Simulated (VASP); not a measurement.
EuMg2Bi2, 5 atoms in the cell. The structure is trigonal, space group P-3m1 (No. 164). The conventional cell has a = 4.772 Å, b = 4.772 Å, c = 7.837 Å, α = 90.00°, β = 90.00°, γ = 120.00°. Around Bi (site symmetry 3m) lie 4 Mg at 2.92 to 2.96 Å. Eu (site symmetry -3m) has 6 Bi at 3.38 Å as nearest neighbours. Mg (site symmetry 3m) is surrounded by 4 Bi at 2.92 to 2.96 Å. 

- Program: VASP 6.6.1
- Task: single point
- Functional: r2SCAN
- Potentials or basis: VASP PAW PBE potentials, release 64 (Bi_d, Eu, Mg)
- Cutoff: 520 eV
- k mesh: 5 × 5 × 3
- Occupations: fermi-dirac, width 0.05 eV
- Spin: collinear spin, ferromagnetic start
- Starting moments: [0.0, 0.0, 7.0, 0.0, 0.0] μB
- Further INCAR settings: ALGO = Normal; EDIFF = 1e-06

Potentials or basis: VASP PAW PBE potentials, release 64 (Bi_d, Eu, Mg).

Command:

```bash
$ cat potpaw_PBE.64/Bi_d/POTCAR potpaw_PBE.64/Eu/POTCAR potpaw_PBE.64/Mg/POTCAR > POTCAR
$ mpirun -np 1 vasp_std > vasp.out
```

Hardware: 1 thread of Intel(R) Xeon(R) Platinum 8488C (Sapphire Rapids) (shared host).

**Question.** How long does it take, and how much memory?

**Answer.** It took 8.8 min on 1 thread of Intel(R) Xeon(R) Platinum 8488C (Sapphire Rapids), with other jobs on the host, peak memory 0.42 GiB. Counts: scf iterations 27, k points 12.
